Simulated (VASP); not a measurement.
# Au (Fm-3m) in VASP: single point with PBEsol

Aim: the single point of Au with PBEsol.

All numbers are computed with VASP 6.6.1; they aren't measurements. Logs are shortened: lines on timing, memory, paths and dates and some standing lists are left out, and cuts for length are marked.

**1. The structure**

Symmetry: Fm-3m, No. 225, cubic system. Conventional cell: a = 4.104 Å, b = 4.104 Å, c = 4.104 Å, α = 90.00°, β = 90.00°, γ = 90.00°. Au (site symmetry m-3m) is surrounded by 12 Au at 2.90 Å.

**2. Single point, PBEsol**

INCAR

```
SYSTEM = Au
PREC = Accurate
ENCUT = 520
EDIFF = 1E-6
ISMEAR = 1
SIGMA = 0.2
LREAL = .False.
LASPH = .True.
NELM = 80
ALGO = Normal
ISIF = 2
LWAVE = .False.
LCHARG = .False.
GGA = PS
NBANDS = 12
```

KPOINTS

```
Automatic mesh
0
Gamma
  20 20 20
  0 0 0
```

POSCAR

```
Au
1.0
    0.0000000000      2.0518884076      2.0518884076
    2.0518884076      0.0000000000      2.0518884076
    2.0518884076      2.0518884076      0.0000000000
Au
1
Direct
    0.0000000000      0.0000000000      0.0000000000
```

Potentials or basis: VASP PAW PBE potentials, release 64 (Au).

Started as:

```bash
> cat potpaw_PBE.64/Au/POTCAR > POTCAR
> mpirun -np 1 vasp_std > vasp.out
```

OUTCAR:

```text
SYSTEM = Au
   PREC = Accurate
   ENCUT = 520
   EDIFF = 1E-6
   ISMEAR = 1
   LREAL = .False.
   LASPH = .True.
   NELM = 80
   ISIF = 2
   GGA = PS

 ion  position               nearest neighbor table
   1  0.000  0.000  0.000-

  LATTYP: Found a face centered cubic cell.
 ALAT       =     4.1037768152

  Lattice vectors:

 A1 = (   0.0000000000,   2.0518884076,   2.0518884076)
 A2 = (   2.0518884076,   0.0000000000,   2.0518884076)
 A3 = (   2.0518884076,   2.0518884076,   0.0000000000)

Analysis of symmetry for initial positions (statically):
=====================================================================
 Subroutine PRICEL returns:
 Original cell was already a primitive cell.

 Routine SETGRP: Setting up the symmetry group for a
 face centered cubic supercell.

 Subroutine GETGRP returns: Found 48 space group operations
 (whereof 48 operations were pure point group operations)
 out of a pool of 48 trial point group operations.

The static configuration has the point symmetry O_h .

Analysis of symmetry for dynamics (positions and initial velocities):
=====================================================================
 Subroutine PRICEL returns:
 Original cell was already a primitive cell.

 Routine SETGRP: Setting up the symmetry group for a
 face centered cubic supercell.

 Subroutine GETGRP returns: Found 48 space group operations
 (whereof 48 operations were pure point group operations)
 out of a pool of 48 trial point group operations.

The dynamic configuration has the point symmetry O_h .

 Subroutine INISYM returns: Found 48 space group operations
 (whereof 48 operations are pure point group operations),
 and found     1 'primitive' translations

----------------------------------------------------------------------------------------

                                     Primitive cell

  volume of cell :      17.2779

  direct lattice vectors                    reciprocal lattice vectors
     0.000000000  2.051888408  2.051888408    -0.243677969  0.243677969  0.243677969
     2.051888408  0.000000000  2.051888408     0.243677969 -0.243677969  0.243677969
     2.051888408  2.051888408  0.000000000     0.243677969  0.243677969 -0.243677969

  length of vectors
     2.901808415  2.901808415  2.901808415     0.422062623  0.422062623  0.422062623

  position of ions in fractional coordinates (direct lattice)
     0.000000000  0.000000000  0.000000000

  ion indices of the primitive-cell ions
   primitive index   ion index
                 1           1

----------------------------------------------------------------------------------------

 KPOINTS: Automatic mesh

Automatic generation of k-mesh.
 Grid dimensions read from file:
 generate k-points for:   20   20   20

 Generating k-lattice:

  Cartesian coordinates                     Fractional coordinates (reciprocal lattice)
    -0.012183898  0.012183898  0.012183898     0.050000000  0.000000000  0.000000000
     0.012183898 -0.012183898  0.012183898     0.000000000  0.050000000  0.000000000
     0.012183898  0.012183898 -0.012183898     0.000000000  0.000000000  0.050000000

  Length of vectors
     0.021103131  0.021103131  0.021103131

  Shift w.r.t. Gamma in fractional coordinates (k-lattice)
     0.000000000  0.000000000  0.000000000

 Subroutine IBZKPT returns following result:
 ===========================================

 Found    256 irreducible k-points:

 Following reciprocal coordinates:
            Coordinates               Weight
  0.000000  0.000000  0.000000      1.000000
  0.050000  0.000000  0.000000      8.000000
  0.100000  0.000000  0.000000      8.000000
  0.150000  0.000000  0.000000      8.000000
  0.200000  0.000000  0.000000      8.000000
  0.250000  0.000000  0.000000      8.000000
[... 16 lines left out ...]
 -0.400000  0.050000  0.000000     24.000000
 -0.350000  0.050000  0.000000     24.000000
 [... further k-points ...]
   k-points           NKPTS =    256   k-points in BZ     NKDIM =    256   number of bands    NBANDS=     12
   number of dos      NEDOS =    301   number of ions     NIONS =      1
   total plane-waves  NPLWV =  13824
   dimension x,y,z NGX =    24 NGY =   24 NGZ =   24
   dimension x,y,z NGXF=    48 NGYF=   48 NGZF=   48
   ions per type =               1
   NGX,Y,Z   is equivalent  to a cutoff of  13.75, 13.75, 13.75 a.u.
   NGXF,Y,Z  is equivalent  to a cutoff of  27.50, 27.50, 27.50 a.u.
 SYSTEM =  Au
   PREC   = accura    normal or accurate (medium, high low for compatibility)
   ISTART =      0    job   : 0-new  1-cont  2-samecut
   ICHARG =      2    charge: 1-file 2-atom 10-const
   ISPIN  =      1    spin polarized calculation?
   LNONCOLLINEAR =      F non collinear calculations
   LSORBIT =      F    spin-orbit coupling
   LASPH  =      T    aspherical Exc in radial PAW
   ENCUT  =  520.0 eV  38.22 Ry    6.18 a.u.   5.40  5.40  5.40*2*pi/ulx,y,z
   NELM   =     80;   NELMIN=  2; NELMDL= -5     # of ELM steps
   EDIFF  = 0.1E-05   stopping-criterion for ELM
   LREAL  =      F    real-space projection
   EDIFFG = 0.1E-04   stopping-criterion for IOM
   NSW    =      0    number of steps for IOM
   IBRION =     -1    ionic relax: 0-MD 1-quasi-New 2-CG
   NFREE  =      0    steps in history (QN), initial steepest desc. (CG)
   ISIF   =      2    stress and relaxation
   ISYM   =      2    0-nonsym 1-usesym 2-fastsym
   POTIM  = 0.5000    time-step for ionic-motion
   TEBEG  =    0.0;   TEEND  =   0.0 temperature during run
   PSTRESS=    0.0 pullay stress
   NELECT =      11.0000    total number of electrons
   NUPDOWN=      -1.0000    fix difference up-down
   EMIN   =  10.00;   EMAX   =-10.00  energy-range for DOS
   EFERMI =   0.00;   METHOD = LEGACY
   ISMEAR =     1;   SIGMA  =   0.20  broadening in eV -4-tet -1-fermi 0-gaus
   EFERMI_NEDOS =   21; number of points for ismear=-14 and -15
   IALGO  =     38    algorithm
   IMIX   =      4    mixing-type and parameters
     AMIX     =   0.40;   BMIX     =  1.00
     AMIX_MAG =   1.60;   BMIX_MAG =  1.00
  volume/ion in A,a.u.               =      17.28       116.60
  Fermi-wavevector in a.u.,A,eV,Ry     =   1.408344  2.661384 26.986230  1.983432
  Thomas-Fermi vector in A             =   2.530511
   LORBIT       =      0    0 simple, 1 ext, 2 COOP (PROOUT), +10 PAW based schemes
   GGA     = PS    functional components
   LHFCALC =     F    Hartree Fock is set to
   AEXX    =    0.0000 exact exchange contribution
   IVDW    =     0    specifies the selected vdW correction
   LEPSILON=     F    determine dielectric tensor
   LRPA    =     F    only Hartree local field effects (RPA)
 non-spin polarized calculation
 Methfessel and Paxton  Order N= 1 SIGMA  =   0.20
  energy-cutoff  :      520.00
  volume of cell :       17.28
 maximum number of plane-waves:       485
 NGX is ok and might be reduce to    24
   NGX = 11   NGY = 11   NGZ = 11

 number of electron      11.0000001 magnetization

 Free energy of the ion-electron system (eV)
  ---------------------------------------------------
  ext. energy  EPLUGINS =         0.00000000
  ---------------------------------------------------
  free energy    TOTEN  =        -3.92201586 eV

  energy without entropy =       -3.92238147  energy(sigma->0) =       -3.92213773

 E-fermi :   9.0070     XC(G=0): -12.8031

 val. band max:        8.9681464650   @ k =   0.5000   0.1500   0.0500
 cond. band min:       9.0097834541   @ k =   0.5000   0.2500   0.1000
 fundamental gap:      0.0416369891
 Fermi energy:         9.0069973457

 k-point     1 :       0.0000    0.0000    0.0000
  band No.  band energies     occupation
      1      -0.7251      2.00000
      2       4.4461      2.00000
      3       4.4461      2.00000
      4       4.4461      2.00000
      5       5.9394      2.00000
      6       5.9394      2.00000
      7      23.5675      0.00000
      8      27.4822      0.00000
      9      27.4822      0.00000
     10      27.4822      0.00000
     11      32.3048      0.00000
     12      36.8178      0.00000

 k-point     2 :       0.0500    0.0000    0.0000
  band No.  band energies     occupation
      1      -0.6387      2.00000
      2       4.4174      2.00000
      3       4.4760      2.00000
      4       4.4760      2.00000
      5       5.9255      2.00000
      6       5.9255      2.00000
      7      23.6695      0.00000
      8      26.8860      0.00000
      9      27.5833      0.00000
     10      27.5833      0.00000
     11      32.8212      0.00000
     12      35.6547      0.00000

 k-point     3 :       0.1000    0.0000    0.0000
  band No.  band energies     occupation
      1      -0.3846      2.00000
      2       4.3421      2.00000
      3       4.5567      2.00000
      4       4.5567      2.00000
      5       5.8945      2.00000
      6       5.8945      2.00000
      7      23.9172      0.00000
      8      25.5974      0.00000
      9      27.8717      0.00000
     10      27.8717      0.00000
     11      32.8830      0.00000
     12      35.1628      0.00000
[... 286 lines left out ...]
 k-point    23 :      -0.4000    0.0500    0.0000
  band No.  band energies     occupation
      1       1.8996      2.00000
      2       4.4354      2.00000
      3       4.5031      2.00000
      4       6.2743      2.00000
      5       6.8433      2.00000
      6       7.6088      2.00000
      7      13.7772      0.00000
      8      23.2927      0.00000
      9      25.7177      0.00000
     10      26.7603      0.00000
     11      33.0443      0.00000
     12      33.5131      0.00000

 k-point    24 :      -0.3500    0.0500    0.0000
  band No.  band energies     occupation
      1       1.8451      2.00000
      2       4.5143      2.00000
      3       4.5744      2.00000
      4       5.5153      2.00000
      5       6.5708      2.00000
      6       7.0989      2.00000
      7      15.5646      0.00000
      8      23.6220      0.00000
      9      26.1259      0.00000
     10      27.6769      0.00000
     11      32.1173      0.00000
     12      32.9793      0.00000

 [... further k-points ...]
[... 5 lines left out ...]
  --------------------------------------------------------------------------------------
  -------------------------------------------------------------------------------------
  Total       -0.2984997     -0.2984997     -0.2984997      0.0000000     -0.0000000      0.0000000
  in kB      -27.6798229    -27.6798229    -27.6798229      0.0000000     -0.0000000      0.0000000
  external PRESSURE =     -27.6798229 kB  Pullay stress =       0.0000000 kB

 VOLUME and BASIS-vectors are now :
 -----------------------------------------------------------------------------
  energy-cutoff  :      520.00
  volume of cell :       17.28
      direct lattice vectors                 reciprocal lattice vectors
     0.000000000  2.051888408  2.051888408    -0.243677969  0.243677969  0.243677969
     2.051888408  0.000000000  2.051888408     0.243677969 -0.243677969  0.243677969
     2.051888408  2.051888408  0.000000000     0.243677969  0.243677969 -0.243677969

 POSITION                                       TOTAL-FORCE (eV/Angst)
 -----------------------------------------------------------------------------------
      0.00000      0.00000      0.00000         0.000000      0.000000     -0.000000
 -----------------------------------------------------------------------------------
    total drift:                               -0.000000      0.000000      0.000000

  FREE ENERGIE OF THE ION-ELECTRON SYSTEM (eV)
  ---------------------------------------------------
  free  energy   TOTEN  =        -3.9220158617 eV

  energy  without entropy=       -3.9223814684  energy(sigma->0) =       -3.92213773
```

Wall time 40 s (1 thread of AMD EPYC 7R13 (Zen 3), shared host); peak memory 0.15 GiB.

What came out:

* Free energy: -3.9220 eV
* Pressure: -2.8 GPa
* Band gap on the k mesh: none (metal or under the smearing width)

Caveat: the PAW data sets were made with another functional, which shifts forces and pressure a little. Spin-orbit coupling is left out, which matters for the levels of Au.
